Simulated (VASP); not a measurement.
# MnAs: structure and properties in VASP, part 5 of 12

Aim: relax MnAs with PBE + D3(BJ) + U, compute its properties on that cell and hold them against experiment. The start is a cell from a database of measured crystal structures.

VASP 6.6.1, plane waves and PAW; the level of theory is named at each step.

Still holding for the runs below: A U on the itinerant d states of such a compound is hard to justify; it moves the bands at the Fermi level and favours large moments.

So far, moment of the cell, from the last line of the log (μB): step 2 (magnetic order: ferromagnetic) 7.70.

The database entry behind the starting cell differs from later determinations by our own check (0.1 to 0.3 % short, probably kX units), so it need not match the best structure at ambient conditions.

## (6) Magnetic order: antiferromagnetic, q = (1/2, 1/2, 0)

Level of this step: PBE with D3(BJ), DFT+U (Mn d 3 eV), spin-polarised from an antiferromagnetic start; plane waves and PAW (Mn_pv, As) (VASP).

Next, a pattern with opposite moments, which needs a doubled cell; q is given in the reciprocal vectors of the primitive cell.

File INCAR:

```
SYSTEM = MnAs
PREC = Accurate
ENCUT = 400
EDIFF = 1E-06
NELM = 100
ISMEAR = 0
SIGMA = 0.05
LREAL = .FALSE.
ALGO = Normal
GGA = PE
IVDW = 12
NBANDS = 48
ISPIN = 2
MAGMOM = 4 -4 4 -4 0 0 0 0
LDAU = .TRUE.
LDAUTYPE = 2
LDAUL = 2 -1
LDAUU = 3 0
LDAUJ = 0 0
LDAUPRINT = 1
LASPH = .TRUE.
LMAXMIX = 4
LORBIT = 11
LWAVE = .FALSE.
LCHARG = .FALSE.
KPAR = 8
ISIF = 2
```

File POSCAR:

```
MnAs
1.0
    7.4200000000      0.0000000000      0.0000000000
    1.8550000000      3.2129542480      0.0000000000
    0.0000000000      0.0000000000      5.6910000000
Mn As
4 4
Direct
    0.0000000000      0.0000000000      0.0000000000
    0.5000000000      0.0000000000      0.0000000000
    0.0000000000      0.0000000000      0.5000000000
    0.5000000000      0.0000000000      0.5000000000
    0.8333333333      0.6666666667      0.2500000000
    0.3333333333      0.6666666667      0.2500000000
    0.1666666667      0.3333333333      0.7500000000
    0.6666666667      0.3333333333      0.7500000000
```

File KPOINTS:

```
Automatic mesh
0
Gamma
7 7 4
0 0 0
```

Potentials, in the order of the species: Mn_pv and As (PBE family, release 64).

Command:

```sh
> mpirun -np 8 vasp_std
```

Output:

```text
[... set-up lines as in an earlier step ...]
 entering main loop
       N       E                     dE             d eps       ncg     rms          rms(c)
DAV:   1     0.716814989215E+03    0.71681E+03   -0.33981E+04 10688   0.136E+03
DAV:   2     0.104055540614E+02   -0.70641E+03   -0.67862E+03  9536   0.421E+02
DAV:   3    -0.484766133653E+02   -0.58882E+02   -0.56530E+02 11688   0.125E+02
DAV:   4    -0.507254238277E+02   -0.22488E+01   -0.22326E+01 10544   0.221E+01
DAV:   5    -0.507596557508E+02   -0.34232E-01   -0.34220E-01 10792   0.331E+00    0.232E+01
DAV:   6    -0.502626156382E+02    0.49704E+00   -0.66214E+01 10976   0.674E+01    0.268E+01
DAV:   7    -0.484635972988E+02    0.17990E+01   -0.15339E+01 10008   0.345E+01    0.968E+00
DAV:   8    -0.487047481898E+02   -0.24115E+00   -0.17982E+00 11400   0.648E+00    0.593E+00
DAV:   9    -0.486187742191E+02    0.85974E-01   -0.26632E-01 11296   0.454E+00    0.253E+00
DAV:  10    -0.486783552278E+02   -0.59581E-01   -0.68806E-02 10200   0.191E+00    0.138E+00
DAV:  11    -0.486995107335E+02   -0.21156E-01   -0.35467E-02 11656   0.115E+00    0.342E-01
DAV:  12    -0.487008634015E+02   -0.13527E-02   -0.32248E-03  9832   0.309E-01    0.202E-01
DAV:  13    -0.487012328510E+02   -0.36945E-03   -0.53586E-04 11288   0.157E-01    0.509E-02
DAV:  14    -0.487012412877E+02   -0.84368E-05   -0.11872E-04 10048   0.760E-02    0.326E-02
DAV:  15    -0.487012433290E+02   -0.20413E-05   -0.25266E-05  9440   0.288E-02    0.154E-02
DAV:  16    -0.487012456268E+02   -0.22978E-05   -0.19866E-06  6240   0.127E-02    0.675E-03
DAV:  17    -0.487012465462E+02   -0.91936E-06   -0.10894E-06  5360   0.757E-03
   1 F= -.51669865E+02 E0= -.51667575E+02  d E =-.458099E-02  mag=     0.0000
```

Wall time 63 s (8 MPI ranks of AMD EPYC 7R43, shared host); peak memory 3.6 GiB.

OUTCAR, selected parts (step 6):

```text
   k-points           NKPTS =     48   k-points in BZ     NKDIM =     48   number of bands    NBANDS=     48

   ENCUT  =  400.0 eV  29.40 Ry    5.42 a.u.  12.10  6.05  9.28*2*pi/ulx,y,z

   NELECT =      72.0000    total number of electrons

atom =   1  type =  1  l = 2

 onsite density matrix

spin component  1

  0.8958 -0.0031  0.0026  0.0325 -0.0030
 -0.0031  0.8664  0.0020  0.0123  0.0290
  0.0026  0.0020  0.9151 -0.0035 -0.0015
  0.0325  0.0123 -0.0035  0.8522 -0.0031
 -0.0030  0.0290 -0.0015 -0.0031  0.8923

spin component  2

  0.1120  0.0062 -0.0013 -0.0760 -0.0143
  0.0062  0.1471  0.0051 -0.0057 -0.0689
 -0.0013  0.0051  0.0857 -0.0089  0.0008
 -0.0760 -0.0057 -0.0089  0.1536  0.0062
 -0.0143 -0.0689  0.0008  0.0062  0.0954

 occupancies and eigenvectors

  o =  0.0443  v =  0.0000  0.0000  0.0000  0.0000  0.0000  0.4180  0.4751  0.0000  0.2743  0.7241      0.0000  0.0000  0.0000  0.0000  0.0000  0.0000  0.0000  0.0000  0.0000  0.0000
  o =  0.0550  v =  0.0000  0.0000  0.0000  0.0000  0.0000 -0.6516  0.3060 -0.2437 -0.5300  0.3762      0.0000  0.0000  0.0000  0.0000  0.0000  0.0000  0.0000  0.0000  0.0000  0.0000
  o =  0.0872  v =  0.0000  0.0000  0.0000  0.0000  0.0000  0.1931 -0.0558 -0.9684  0.0966 -0.1115      0.0000  0.0000  0.0000  0.0000  0.0000  0.0000  0.0000  0.0000  0.0000  0.0000
  o =  0.1866  v =  0.0000  0.0000  0.0000  0.0000  0.0000  0.2743 -0.7241 -0.0000 -0.4180  0.4751      0.0000  0.0000  0.0000  0.0000  0.0000  0.0000  0.0000  0.0000  0.0000  0.0000
  o =  0.2206  v =  0.0000  0.0000  0.0000  0.0000  0.0000 -0.5368 -0.3915 -0.0526  0.6781  0.3099      0.0000  0.0000  0.0000  0.0000  0.0000  0.0000  0.0000  0.0000  0.0000  0.0000
  o =  0.8279  v = -0.3838 -0.4473  0.0567  0.7748  0.2216  0.0000  0.0000  0.0000  0.0000  0.0000      0.0000  0.0000  0.0000  0.0000  0.0000  0.0000  0.0000  0.0000  0.0000  0.0000
  o =  0.8535  v =  0.2956 -0.6985  0.0000 -0.4033  0.5120  0.0000  0.0000  0.0000  0.0000  0.0000      0.0000  0.0000  0.0000  0.0000  0.0000  0.0000  0.0000  0.0000  0.0000  0.0000
  o =  0.9106  v =  0.4033  0.5120  0.0000  0.2956  0.6985  0.0000  0.0000  0.0000  0.0000  0.0000      0.0000  0.0000  0.0000  0.0000  0.0000  0.0000  0.0000  0.0000  0.0000  0.0000
  o =  0.9140  v =  0.6466 -0.2017 -0.5289  0.3494 -0.3733  0.0000  0.0000  0.0000  0.0000  0.0000      0.0000  0.0000  0.0000  0.0000  0.0000  0.0000  0.0000  0.0000  0.0000  0.0000
  o =  0.9159  v = -0.4296  0.0960 -0.8468 -0.1663  0.2480  0.0000  0.0000  0.0000  0.0000  0.0000      0.0000  0.0000  0.0000  0.0000  0.0000  0.0000  0.0000  0.0000  0.0000  0.0000

atom =   2  type =  1  l = 2

 onsite density matrix

spin component  1

spin component  2

 occupancies and eigenvectors

  o =  0.0443  v =  0.4180  0.4751  0.0000  0.2743  0.7241  0.0000  0.0000  0.0000  0.0000  0.0000      0.0000  0.0000  0.0000  0.0000  0.0000  0.0000  0.0000  0.0000  0.0000  0.0000
  o =  0.0550  v = -0.6516  0.3060 -0.2437 -0.5300  0.3762  0.0000  0.0000  0.0000  0.0000  0.0000      0.0000  0.0000  0.0000  0.0000  0.0000  0.0000  0.0000  0.0000  0.0000  0.0000
  o =  0.0872  v =  0.1931 -0.0558 -0.9684  0.0966 -0.1115  0.0000  0.0000  0.0000  0.0000  0.0000      0.0000  0.0000  0.0000  0.0000  0.0000  0.0000  0.0000  0.0000  0.0000  0.0000
  o =  0.1866  v =  0.2743 -0.7241 -0.0000 -0.4180  0.4751  0.0000  0.0000  0.0000  0.0000  0.0000      0.0000  0.0000  0.0000  0.0000  0.0000  0.0000  0.0000  0.0000  0.0000  0.0000
  o =  0.2206  v = -0.5368 -0.3915 -0.0526  0.6781  0.3099  0.0000  0.0000  0.0000  0.0000  0.0000      0.0000  0.0000  0.0000  0.0000  0.0000  0.0000  0.0000  0.0000  0.0000  0.0000
  o =  0.8279  v =  0.0000  0.0000  0.0000  0.0000  0.0000 -0.3838 -0.4473  0.0567  0.7748  0.2216      0.0000  0.0000  0.0000  0.0000  0.0000  0.0000  0.0000  0.0000  0.0000  0.0000
[...]
o =  0.0443  v =  0.4180 -0.4751  0.0000 -0.2743  0.7241  0.0000  0.0000  0.0000  0.0000  0.0000      0.0000  0.0000  0.0000  0.0000  0.0000  0.0000  0.0000  0.0000  0.0000  0.0000
  o =  0.0550  v = -0.6516 -0.3060 -0.2437  0.5300  0.3762  0.0000  0.0000  0.0000  0.0000  0.0000      0.0000  0.0000  0.0000  0.0000  0.0000  0.0000  0.0000  0.0000  0.0000  0.0000
  o =  0.0872  v =  0.1931  0.0558 -0.9684 -0.0966 -0.1115  0.0000  0.0000  0.0000  0.0000  0.0000      0.0000  0.0000  0.0000  0.0000  0.0000  0.0000  0.0000  0.0000  0.0000  0.0000
  o =  0.1866  v =  0.2743  0.7241 -0.0000  0.4180  0.4751  0.0000  0.0000  0.0000  0.0000  0.0000      0.0000  0.0000  0.0000  0.0000  0.0000  0.0000  0.0000  0.0000  0.0000  0.0000
  o =  0.2206  v = -0.5368  0.3915 -0.0526 -0.6781  0.3099  0.0000  0.0000  0.0000  0.0000  0.0000      0.0000  0.0000  0.0000  0.0000  0.0000  0.0000  0.0000  0.0000  0.0000  0.0000
  o =  0.8279  v =  0.0000  0.0000  0.0000  0.0000  0.0000 -0.3838  0.4473  0.0567 -0.7748  0.2216      0.0000  0.0000  0.0000  0.0000  0.0000  0.0000  0.0000  0.0000  0.0000  0.0000
  o =  0.8535  v =  0.0000  0.0000  0.0000  0.0000  0.0000  0.2956  0.6985  0.0000  0.4033  0.5120      0.0000  0.0000  0.0000  0.0000  0.0000  0.0000  0.0000  0.0000  0.0000  0.0000
  o =  0.9106  v =  0.0000  0.0000  0.0000  0.0000  0.0000  0.4033 -0.5120  0.0000 -0.2956  0.6985      0.0000  0.0000  0.0000  0.0000  0.0000  0.0000  0.0000  0.0000  0.0000  0.0000
  o =  0.9140  v =  0.0000  0.0000  0.0000  0.0000  0.0000  0.6466  0.2017 -0.5289 -0.3494 -0.3733      0.0000  0.0000  0.0000  0.0000  0.0000  0.0000  0.0000  0.0000  0.0000  0.0000
  o =  0.9159  v =  0.0000  0.0000  0.0000  0.0000  0.0000 -0.4296 -0.0960 -0.8468  0.1663  0.2480      0.0000  0.0000  0.0000  0.0000  0.0000  0.0000  0.0000  0.0000  0.0000  0.0000

 E-fermi :   6.9285

 spin component 1
 k-point     1 :       0.0000    0.0000    0.0000
  band No.  band energies     occupation
    ...
     30       4.0864      1.00000
     31       4.8436      1.00000
     32       4.9377      1.00000
     33       5.6305      1.00000
     34       6.5805      1.00000
     35       7.1833      0.00000
     36       7.4660      0.00000
     37       7.4739      0.00000
     38       7.6969      0.00000
     39       8.4050      0.00000
    ...

 k-point     2 :       0.1429   -0.0000    0.0000
  band No.  band energies     occupation
    ...
     31       4.7076      1.00000
     32       5.1241      1.00000
     33       5.6903      1.00000
     34       6.4519      1.00000
     35       6.8117      0.99952
     36       7.0828      0.00001
     37       7.3660      0.00000
     38       8.0947      0.00000
     39       8.2966      0.00000
     40       8.3940      0.00000
    ...

 Edisp (eV)   -2.96862

  Total       1.65180     2.47938     5.64825     0.71671     0.00000     0.00000
  in kB      19.50608    29.27901    66.70019     8.46361     0.00000     0.00000
  external pressure =       38.50 kB  Pullay stress =        0.00 kB

 POSITION                                       TOTAL-FORCE (eV/Angst)
 -----------------------------------------------------------------------------------
      0.00000      0.00000      0.00000        -0.000000      0.000000      0.000000
      3.71000      0.00000      0.00000        -0.000000      0.000000      0.000000
      0.00000      0.00000      2.84550        -0.000000      0.000000      0.000000
      3.71000      0.00000      2.84550        -0.000000      0.000000      0.000000
      7.42000      2.14197      1.42275         0.061109     -0.035282     -0.000000
      3.71000      2.14197      1.42275         0.061109     -0.035282     -0.000000
      1.85500      1.07098      4.26825        -0.061109      0.035282      0.000000
      5.56500      1.07098      4.26825        -0.061109      0.035282      0.000000
 -----------------------------------------------------------------------------------
    total drift:                                0.000000     -0.000000      0.000000

  FREE ENERGIE OF THE ION-ELECTRON SYSTEM (eV)
  ---------------------------------------------------
  free  energy   TOTEN  =       -51.6698651692 eV

  energy  without entropy=      -51.6652841754  energy(sigma->0) =      -51.66757467

 magnetization (x)
# of ion       s       p       d       tot
------------------------------------------
    1        0.023   0.031   3.820   3.874
    2       -0.023  -0.031  -3.820  -3.874
    3        0.023   0.031   3.820   3.874
    4       -0.023  -0.031  -3.820  -3.874
    5        0.009  -0.037   0.003  -0.025
    6       -0.009   0.037  -0.003   0.025
    7        0.009  -0.037   0.003  -0.025
    8       -0.009   0.037  -0.003   0.025
--------------------------------------------------
tot         -0.000   0.000   0.000   0.000

[... 2 parts as in an earlier step ...]

[... 13 further parts left out ...]
```

At this level the cell is under a pressure of 3.8 GPa, so at these settings it is away from equilibrium.

Numbers from this step:

```yaml
irreducible_k_points: 48
symmetry_operations: 8
free_energy_toten: -51.6699 eV
energy_at_zero_smearing: -51.6676 eV
fermi_energy: 6.928 eV
pressure: 3.850 GPa
```

Spin moment in the PAW sphere by atom:

```csv
atom,spin moment in the PAW sphere (μB)
Mn1,3.87
Mn2,-3.87
Mn3,3.87
Mn4,-3.87
As5,-0.03
As6,0.03
As7,-0.03
As8,0.03
```

Force by atom:

```csv
atom,x (eV/Å),y (eV/Å),z (eV/Å),size
Mn1,0.0000,0.0000,0.0000,0.0000
Mn2,0.0000,0.0000,0.0000,0.0000
Mn3,0.0000,0.0000,0.0000,0.0000
Mn4,0.0000,0.0000,0.0000,0.0000
As5,0.0611,-0.0353,0.0000,0.0706
As6,0.0611,-0.0353,0.0000,0.0706
As7,-0.0611,0.0353,0.0000,0.0706
As8,-0.0611,0.0353,0.0000,0.0706
```

The energy lies +81.9 meV an atom from the first pattern. The run ends antiferromagnetic with a largest moment of 3.87 μB, and the mesh shows no gap.

## (7) The orders side by side

This step: collinear orders at PBE, DFT+U (Mn d 3 eV); plane waves and PAW (VASP 6.6.1).

No new run; the numbers come from the runs before.

Patterns, by row:

```csv
start,atoms,energy less that of the first (meV/atom),largest site moment (μB),end state
ferromagnetic,4,0,3.98,ferromagnetic
antiferromagnetic within the cell,4,89.1,3.85,antiferromagnetic
"antiferromagnetic, q = (0, 0, 1/2)",8,46,3.9,antiferromagnetic
"antiferromagnetic, q = (1/2, 1/2, 1/2)",8,58.1,3.91,antiferromagnetic
"antiferromagnetic, q = (1/2, 1/2, 0)",8,81.9,3.87,antiferromagnetic
```

The session goes on in the lowest magnetic state found: ferromagnetic. The next one lies 46.0 meV an atom higher.

(Part 5 of 12 ends here.)

[Lines on the potential files, build, host, timing and source positions are cut from VASP's logs without a mark.]

[Logs are printed without paths, hosts, clocks, repeated set-up lines and the standing remarks that a program may print on its own settings, such as how far it seeks lower states.]

[Hosts, paths, dates, database ids (printed as entryN), source tags and the programs' standing remarks are cut or masked in the printed files.]

[A measured line is paired with the nearest computed mode of its activity, which favours agreement.]

[In band tables of VASP the shares of atoms and orbitals are scaled to a sum of 1 inside the atoms' spheres.]
